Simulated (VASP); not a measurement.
# EuAl2Ge2 (P-3m1) in VASP: a series of runs

EuAl2Ge2 is run at these levels: PBEsol+D3(BJ), BLYP+D3(BJ), r2SCAN; tasks: single point.

Program: VASP 6.6.1. These are calculated values, not measurements. Logs are shortened: lines on timing, memory, paths and dates and some standing lists are left out, and cuts for length are marked.

### Step 1. The cell of the first run

The structure is trigonal, space group P-3m1 (No. 164). Conventional cell: a = 4.164 Å, b = 4.164 Å, c = 6.833 Å, α = 90.00°, β = 90.00°, γ = 120.00°. Within 3.9 Å of Eu (site symmetry -3m) lie 6 Ge at 2.98 Å and 6 Al at 3.46 Å. Al (site symmetry 3m) has 4 Ge at 2.51 to 2.58 Å and 3 Al at 3.03 Å within 3.3 Å. Ge (site symmetry 3m) has 4 Al at 2.51 to 2.58 Å and 3 Eu at 2.98 Å within 3.3 Å.

### Step 2. Single point, PBEsol+D3(BJ), collinear spin, ferromagnetic start

INCAR reads:

```
ALGO = Normal
EDIFF = 1E-6
ENCUT = 520
GGA = PS
ISIF = 2
ISMEAR = 0
ISPIN = 2
IVDW = 12
LASPH = T
LCHARG = T
LELF = T
LMAXMIX = 6
LORBIT = 11
LREAL = F
LVHAR = T
LWAVE = F
MAGMOM = 7 0 0 0 0
NBANDS = 38
NELM = 150
PREC = Accurate
SIGMA = 0.1
```

KPOINTS reads:

```
k-points
0
Gamma
  6 6 3
```

POSCAR reads:

```
EuAl2Ge2
1.0
    4.1643973726      0.0000000000      0.0000000000
   -2.0821986863      3.6064739161      0.0000000000
    0.0000000000      0.0000000000      6.8329776534
Eu Al Ge
1 2 2
Direct
    0.0000000000      0.0000000000      0.0000000000
    0.3333333333      0.6666666667      0.6349575788
    0.6666666667      0.3333333333      0.3650424212
    0.3333333333      0.6666666667      0.2575430342
    0.6666666667      0.3333333333      0.7424569658
```

Potentials or basis: VASP PAW PBE potentials, release 64 (Eu, Al, Ge_d).

Run with:

```sh
$ cat potpaw_PBE.64/Eu/POTCAR potpaw_PBE.64/Al/POTCAR potpaw_PBE.64/Ge_d/POTCAR > POTCAR
$ mpirun -np 1 vasp_std > vasp.out
```

OUTCAR:

```text
EDIFF = 1E-6
   ENCUT = 520
   GGA = PS
   ISIF = 2
   ISMEAR = 0
   ISPIN = 2
   IVDW = 12
   LASPH = T
   LORBIT = 11
   LREAL = F
   NELM = 150
   PREC = Accurate
 IVDW          = 12

 ion  position               nearest neighbor table
   1  0.000  0.000  0.000-   4 2.98   5 2.98   4 2.98   5 2.98   5 2.98   4 2.98
   2  0.333  0.667  0.635-   5 2.51   5 2.51   5 2.51   4 2.58   3 3.03   3 3.03   3 3.03
   3  0.667  0.333  0.365-   4 2.51   4 2.51   4 2.51   5 2.58   2 3.03   2 3.03   2 3.03
   4  0.333  0.667  0.258-   3 2.51   3 2.51   3 2.51   2 2.58   1 2.98   1 2.98   1 2.98
   5  0.667  0.333  0.742-   2 2.51   2 2.51   2 2.51   3 2.58   1 2.98   1 2.98   1 2.98

  LATTYP: Found a hexagonal cell.
 ALAT       =     4.1643973726
 C/A-ratio  =     1.6408082712

  Lattice vectors:

 A1 = (   4.1643973726,   0.0000000000,   0.0000000000)
 A2 = (  -2.0821986863,   3.6064739161,   0.0000000000)
 A3 = (   0.0000000000,   0.0000000000,   6.8329776534)

Analysis of symmetry for initial positions (statically):
=====================================================================
 Subroutine PRICEL returns:
 Original cell was already a primitive cell.

 Routine SETGRP: Setting up the symmetry group for a
 hexagonal supercell.

 Subroutine GETGRP returns: Found 12 space group operations
 (whereof 12 operations were pure point group operations)
 out of a pool of 24 trial point group operations.

The static configuration has the point symmetry D_3d.

Analysis of symmetry for dynamics (positions and initial velocities):
=====================================================================
 Subroutine PRICEL returns:
 Original cell was already a primitive cell.

 Routine SETGRP: Setting up the symmetry group for a
 hexagonal supercell.

 Subroutine GETGRP returns: Found 12 space group operations
 (whereof 12 operations were pure point group operations)
 out of a pool of 24 trial point group operations.

The dynamic configuration has the point symmetry D_3d.

Analysis of structural, dynamic, and magnetic symmetry:
=====================================================================
 Subroutine PRICEL returns:
 Original cell was already a primitive cell.

 Routine SETGRP: Setting up the symmetry group for a
 hexagonal supercell.

 Subroutine GETGRP returns: Found 12 space group operations
 (whereof 12 operations were pure point group operations)
 out of a pool of 24 trial point group operations.

The overall configuration has the point symmetry D_3d.

 Subroutine INISYM returns: Found 12 space group operations
 (whereof 12 operations are pure point group operations),
 and found     1 'primitive' translations

----------------------------------------------------------------------------------------

                                     Primitive cell

  volume of cell :     102.6231

  direct lattice vectors                    reciprocal lattice vectors
     4.164397373  0.000000000  0.000000000     0.240130783  0.138639572  0.000000000
    -2.082198686  3.606473916  0.000000000     0.000000000  0.277279144  0.000000000
     0.000000000  0.000000000  6.832977653     0.000000000  0.000000000  0.146349081

  length of vectors
     4.164397373  4.164397373  6.832977653     0.277279144  0.277279144  0.146349081

  position of ions in fractional coordinates (direct lattice)
     0.000000000  0.000000000  0.000000000
     0.333333333  0.666666667  0.634957579
     0.666666667  0.333333333  0.365042421
     0.333333333  0.666666667  0.257543034
     0.666666667  0.333333333  0.742456966

  ion indices of the primitive-cell ions
   primitive index   ion index
                 1           1
                 2           2
                 3           3
                 4           4
                 5           5

----------------------------------------------------------------------------------------

 KPOINTS: k-points

Automatic generation of k-mesh.
 Grid dimensions read from file:
 generate k-points for:    6    6    3

 Generating k-lattice:

  Cartesian coordinates                     Fractional coordinates (reciprocal lattice)
     0.040021797  0.023106595  0.000000000     0.166666667 -0.000000000  0.000000000
     0.000000000  0.046213191  0.000000000     0.000000000  0.166666667  0.000000000
     0.000000000  0.000000000  0.048783027     0.000000000  0.000000000  0.333333333

  Length of vectors
     0.046213191  0.046213191  0.048783027

  Shift w.r.t. Gamma in fractional coordinates (k-lattice)
     0.000000000  0.000000000  0.000000000

 Subroutine IBZKPT returns following result:
 ===========================================

 Found     17 irreducible k-points:

 Following reciprocal coordinates:
            Coordinates               Weight
  0.000000  0.000000  0.000000      1.000000
  0.166667 -0.000000  0.000000      6.000000
  0.333333 -0.000000  0.000000      6.000000
  0.500000 -0.000000  0.000000      3.000000
  0.166667  0.166667  0.000000      6.000000
  0.333333  0.166667  0.000000     12.000000
[... 9 lines left out ...]
 -0.166667  0.500000  0.333333     12.000000
  0.333333  0.333333  0.333333      4.000000
   k-points           NKPTS =     17   k-points in BZ     NKDIM =     17   number of bands    NBANDS=     38
   number of dos      NEDOS =    301   number of ions     NIONS =      5
   total plane-waves  NPLWV =  55296
   dimension x,y,z NGX =    32 NGY =   32 NGZ =   54
   dimension x,y,z NGXF=    64 NGYF=   64 NGZF=  108
   ions per type =               1   2   2
   NGX,Y,Z   is equivalent  to a cutoff of  12.77, 12.77, 13.14 a.u.
   NGXF,Y,Z  is equivalent  to a cutoff of  25.55, 25.55, 26.28 a.u.
 SYSTEM =  unknown system
   PREC   = accura    normal or accurate (medium, high low for compatibility)
   ISTART =      0    job   : 0-new  1-cont  2-samecut
   ICHARG =      2    charge: 1-file 2-atom 10-const
   ISPIN  =      2    spin polarized calculation?
   LNONCOLLINEAR =      F non collinear calculations
   LSORBIT =      F    spin-orbit coupling
   LASPH  =      T    aspherical Exc in radial PAW
   ENCUT  =  520.0 eV  38.22 Ry    6.18 a.u.   7.74  7.74 12.70*2*pi/ulx,y,z
   NELM   =    150;   NELMIN=  2; NELMDL= -5     # of ELM steps
   EDIFF  = 0.1E-05   stopping-criterion for ELM
   LREAL  =      F    real-space projection
   EDIFFG = 0.1E-04   stopping-criterion for IOM
   NSW    =      0    number of steps for IOM
   IBRION =     -1    ionic relax: 0-MD 1-quasi-New 2-CG
   NFREE  =      0    steps in history (QN), initial steepest desc. (CG)
   ISIF   =      2    stress and relaxation
   ISYM   =      2    0-nonsym 1-usesym 2-fastsym
   POTIM  = 0.5000    time-step for ionic-motion
   TEBEG  =    0.0;   TEEND  =   0.0 temperature during run
   PSTRESS=    0.0 pullay stress
   NELECT =      51.0000    total number of electrons
   NUPDOWN=      -1.0000    fix difference up-down
   EMIN   =  10.00;   EMAX   =-10.00  energy-range for DOS
   EFERMI =   0.00;   METHOD = LEGACY
   ISMEAR =     0;   SIGMA  =   0.10  broadening in eV -4-tet -1-fermi 0-gaus
   EFERMI_NEDOS =   21; number of points for ismear=-14 and -15
   IALGO  =     38    algorithm
   IMIX   =      4    mixing-type and parameters
     AMIX     =   0.40;   BMIX     =  1.00
     AMIX_MAG =   1.60;   BMIX_MAG =  1.00
  volume/ion in A,a.u.               =      20.52       138.51
  Fermi-wavevector in a.u.,A,eV,Ry     =   1.296731  2.450466 22.878351  1.681511
  Thomas-Fermi vector in A             =   2.428169
   LORBIT       =     11    0 simple, 1 ext, 2 COOP (PROOUT), +10 PAW based schemes
   GGA     = PS    functional components
   LHFCALC =     F    Hartree Fock is set to
   AEXX    =    0.0000 exact exchange contribution
   IVDW    =    12    specifies the selected vdW correction
   LEPSILON=     F    determine dielectric tensor
   LRPA    =     F    only Hartree local field effects (RPA)
 spin polarized calculation
 Gauss-broadening in eV      SIGMA  =   0.10
  energy-cutoff  :      520.00
  volume of cell :      102.62
 maximum number of plane-waves:      2802
 NGX is ok and might be reduce to    32
   NGX = 15   NGY = 15   NGZ = 25

 number of electron      51.0000003 magnetization       6.8028072

 Free energy of the ion-electron system (eV)
  ---------------------------------------------------
  ext. energy  EPLUGINS =         0.00000000
  ---------------------------------------------------
  free energy    TOTEN  =       -32.07080115 eV

  energy without entropy =      -32.05648865  energy(sigma->0) =      -32.06364490

 E-fermi :   5.6163     XC(G=0): -10.5238

 val. band max:        5.6132926585   @ k =   0.0000   0.0000   0.0000
 cond. band min:       5.6218265453   @ k =   0.0000   0.3333   0.3333
 fundamental gap:      0.0085338869
 Fermi energy:         5.6163474137

 spin component 1

 k-point     1 :       0.0000    0.0000    0.0000
  band No.  band energies     occupation
      1     -35.4943      1.00000
      2     -18.3222      1.00000
      3     -18.3222      1.00000
      4     -18.3188      1.00000
      5     -18.3188      1.00000
      6     -18.3072      1.00000
[... 29 lines left out ...]
     36       7.9599      0.00000
     37       8.5618      0.00000

 k-point     2 :       0.1667   -0.0000    0.0000
  band No.  band energies     occupation
      1     -35.4918      1.00000
      2     -18.3221      1.00000
      3     -18.3220      1.00000
      4     -18.3192      1.00000
      5     -18.3172      1.00000
      6     -18.3062      1.00000
[... 29 lines left out ...]
     36       9.0069      0.00000
     37       9.7745      0.00000
[... 558 lines left out ...]
     36      10.1750      0.00000
     37      10.9951      0.00000

 k-point    17 :       0.3333    0.3333    0.3333
  band No.  band energies     occupation
      1     -35.4829      1.00000
      2     -18.3230      1.00000
      3     -18.3198      1.00000
      4     -18.3198      1.00000
      5     -18.3131      1.00000
      6     -18.3030      1.00000
[... 29 lines left out ...]
     36      10.6091      0.00000
     37      10.6091      0.00000
 Fermi energy:         5.6163474137

 spin component 2

 k-point     1 :       0.0000    0.0000    0.0000
  band No.  band energies     occupation
      1     -32.5039      1.00000
      2     -18.3261      1.00000
      3     -18.3261      1.00000
      4     -18.3251      1.00000
      5     -18.3251      1.00000
      6     -18.3132      1.00000
[... 29 lines left out ...]
     36      10.2359      0.00000
     37      10.2359      0.00000

 k-point     2 :       0.1667   -0.0000    0.0000
  band No.  band energies     occupation
      1     -32.5004      1.00000
      2     -18.3269      1.00000
      3     -18.3263      1.00000
      4     -18.3245      1.00000
      5     -18.3233      1.00000
      6     -18.3124      1.00000
[... 29 lines left out ...]
     36      10.3456      0.00000
     37      10.4573      0.00000
[... 558 lines left out ...]
     36      11.0758      0.00000
     37      11.3972      0.00000

 k-point    17 :       0.3333    0.3333    0.3333
  band No.  band energies     occupation
      1     -32.4882      1.00000
      2     -18.3267      1.00000
      3     -18.3252      1.00000
      4     -18.3252      1.00000
      5     -18.3189      1.00000
      6     -18.3094      1.00000
[... 29 lines left out ...]
     36      11.1670      0.00000
     37      11.1670      0.00000
 [bands above 37 left out]

------------------------ aborting loop because EDIFF is reached ----------------------------------------

 Edisp (eV)   -1.73382

 E8    (eV) :    -1.2140

  FORCE on cell =-STRESS in cart. coord.  units (eV):
  Direction    XX          YY          ZZ          XY          YZ          ZX
  --------------------------------------------------------------------------------------
  -------------------------------------------------------------------------------------
  Total      -0.05630    -0.05630    -0.12233    -0.00000     0.00000     0.00000
  in kB      -0.87898    -0.87898    -1.90991    -0.00000     0.00000     0.00000
  external pressure =       -1.22 kB  Pullay stress =        0.00 kB

 VOLUME and BASIS-vectors are now :
 -----------------------------------------------------------------------------
  energy-cutoff  :      520.00
  volume of cell :      102.62
      direct lattice vectors                 reciprocal lattice vectors
     4.164397373  0.000000000  0.000000000     0.240130783  0.138639572  0.000000000
    -2.082198686  3.606473916  0.000000000     0.000000000  0.277279144  0.000000000
     0.000000000  0.000000000  6.832977653     0.000000000  0.000000000  0.146349081

 POSITION                                       TOTAL-FORCE (eV/Angst)
 -----------------------------------------------------------------------------------
      0.00000      0.00000      0.00000        -0.000000      0.000000      0.000000
     -0.00000      2.40432      4.33865        -0.000000      0.000000      0.006001
      2.08220      1.20216      2.49433        -0.000000     -0.000000     -0.006001
     -0.00000      2.40432      1.75979        -0.000000     -0.000000      0.002787
      2.08220      1.20216      5.07319         0.000000      0.000000     -0.002787
 -----------------------------------------------------------------------------------
    total drift:                               -0.000000      0.000000      0.000000

  FREE ENERGIE OF THE ION-ELECTRON SYSTEM (eV)
  ---------------------------------------------------
  free  energy   TOTEN  =       -33.8046231238 eV

  energy  without entropy=      -33.7903106162  energy(sigma->0) =      -33.79746687

 total charge

# of ion       s       p       d       f       tot
--------------------------------------------------
    1        2.037   5.712   0.470   6.532  14.751
    2        0.402   0.365   0.000   0.000   0.767
    3        0.402   0.365   0.000   0.000   0.767
    4        1.134   1.413   9.998   0.000  12.546
    5        1.134   1.413   9.998   0.000  12.546
--------------------------------------------------
tot          5.108   9.269  20.467   6.532  41.376

 magnetization (x)

# of ion       s       p       d       f       tot
--------------------------------------------------
    1       -0.009  -0.095   0.096   6.489   6.482
    2       -0.001  -0.004   0.000   0.000  -0.005
    3       -0.001  -0.004   0.000   0.000  -0.005
    4       -0.008  -0.027   0.006   0.000  -0.029
    5       -0.008  -0.027   0.006   0.000  -0.029
--------------------------------------------------
tot         -0.027  -0.155   0.108   6.489   6.415
```

Wall time 2.4 min (1 thread of Intel Xeon 6975P-C (Granite Rapids), shared host); peak memory 0.36 GiB.

Results:

* Free energy: -33.8046 eV
* Pressure: -0.1 GPa
* Largest force: 0.006 eV/Å
* Net moment: 6.80 μB per cell
* Site moments: Eu +6.48; Al -0.01; Ge -0.03 μB
* Valence electrons inside the program's atomic spheres: Eu 14.75; Al 0.77; Ge 12.55
* Dispersion energy per atom: -0.347 eV

Forces in eV/Å, atoms in the order of the input:
```
Eu   0.000  0.000  0.000
Al   0.000  0.000  0.006
Al   0.000  0.000 -0.006
Ge   0.000  0.000  0.003
Ge   0.000  0.000 -0.003
```

Levels at points of the mesh, in eV from the Fermi level:
Spin up:
```csv
k point,band 25,band 26,band 27,band 28,band 29,band 30,band 31,band 32,band 33,band 34
"(0.00, 0.00, 0.00)",-0.31,-0.21,0.14,0.72,0.72,1.07,1.40,1.63,1.63,2.31
"(0.50, 0.00, 0.00)",-0.32,-0.32,-0.28,-0.27,-0.22,-0.18,2.33,2.76,3.69,4.31
```
Spin down:
```
           k point  band 18  band 19  band 20  band 21  band 22  band 23  band 24  band 25  band 26  band 27
(0.00, 0.00, 0.00)    -1.75    -1.75     0.00     0.07     0.07     0.61     1.58     2.09     2.09     2.39
(0.50, 0.00, 0.00)    -4.68    -2.57    -2.52    -2.48    -1.65    -0.38     2.58     2.66     3.83     3.91
```

Caveat: the PAW data sets were made with another functional, which shifts forces and pressure a little; spin-orbit coupling is left out, which moves the levels of the heavy elements; semilocal functionals describe open f shells poorly, which spoils levels, moments and volumes. The state reached can hang on the start; a lower one may exist.

### Step 3. Single point, BLYP+D3(BJ), collinear spin, ferromagnetic start

This run uses another cell than the first one, of 21.40 Å³/atom.

INCAR reads:

```
AGGAC = 1.0
AGGAX = 1.0
ALDAC = 0.0
ALDAX = 1.0
ALGO = Normal
EDIFF = 1E-7
ENCUT = 520
GGA = B5
ISIF = 2
ISMEAR = 0
ISPIN = 2
IVDW = 12
LASPH = T
LCHARG = F
LMAXMIX = 6
LORBIT = 11
LREAL = F
LWAVE = F
MAGMOM = 7 0 0 0 0
NBANDS = 38
NELM = 150
PREC = Accurate
SIGMA = 0.1
VDW_A1 = 0.4298
VDW_A2 = 4.2359
VDW_S6 = 1.0
VDW_S8 = 2.6996
```

KPOINTS is that of step 2.

POSCAR reads:

```
EuAl2Ge2
1.0
    4.1980743853      0.0000000000      0.0000000000
   -2.0990371927      3.6356390647      0.0000000000
    0.0000000000      0.0000000000      7.0103198801
Eu Al Ge
1 2 2
Direct
    0.0000000000      0.0000000000      0.0000000000
    0.3333333333      0.6666666667      0.6324865981
    0.6666666667      0.3333333333      0.3675134019
    0.3333333333      0.6666666667      0.2634245630
    0.6666666667      0.3333333333      0.7365754370
```

Potentials or basis: VASP PAW PBE potentials, release 64 (Eu, Al, Ge_d).

Run with:

```sh
$ cat potpaw_PBE.64/Eu/POTCAR potpaw_PBE.64/Al/POTCAR potpaw_PBE.64/Ge_d/POTCAR > POTCAR
$ mpirun -np 1 vasp_std > vasp.out
```

Wall time 3.4 min (1 thread of Intel Xeon 6975P-C (Granite Rapids), shared host); peak memory 0.36 GiB.

It converged, with:

| Property | Result |
| --- | --- |
| Free energy | -29.7774 eV |
| Pressure | 0.1 GPa |
| Largest force | 0.006 eV/Å |
| Net moment | 6.89 μB per cell |
| Site moments | Eu +6.54; Al -0.00; Ge -0.02 μB |
| Valence electrons inside the program's atomic spheres | Eu 14.79; Al 0.77; Ge 12.55 |
| Dispersion energy per atom | -0.786 eV |

Forces on the atoms (eV/Å):
```
Eu   0.000  0.000  0.000
Al   0.000  0.000  0.003
Al   0.000  0.000 -0.003
Ge   0.000  0.000 -0.006
Ge   0.000  0.000  0.006
```

Levels at points of the mesh, in eV from the Fermi level:
Spin up:
| k point | band 26 | band 27 | band 28 | band 29 | band 30 | band 31 | band 32 | band 33 |
| --- | --- | --- | --- | --- | --- | --- | --- | --- |
| (0.00, 0.00, 0.00) | -0.22 | -0.07 | 0.59 | 0.59 | 1.04 | 1.17 | 1.71 | 1.71 |
| (0.50, 0.00, 0.00) | -0.31 | -0.27 | -0.27 | -0.21 | -0.19 | 2.11 | 2.71 | 3.48 |
Spin down:
| k point | band 18 | band 19 | band 20 | band 21 | band 22 | band 23 | band 24 | band 25 | band 26 | band 27 |
| --- | --- | --- | --- | --- | --- | --- | --- | --- | --- | --- |
| (0.00, 0.00, 0.00) | -1.71 | -1.71 | -0.25 | -0.01 | -0.01 | 0.47 | 1.50 | 2.08 | 2.13 | 2.13 |
| (0.50, 0.00, 0.00) | -4.79 | -2.55 | -2.53 | -2.35 | -1.62 | -0.26 | 2.42 | 2.56 | 3.86 | 3.87 |

Caveat: the PAW data sets were made with another functional, which shifts forces and pressure a little; spin-orbit coupling is left out, which moves the levels of the heavy elements; semilocal functionals describe open f shells poorly, which spoils levels, moments and volumes.

(Continued in part 2 of 2.)
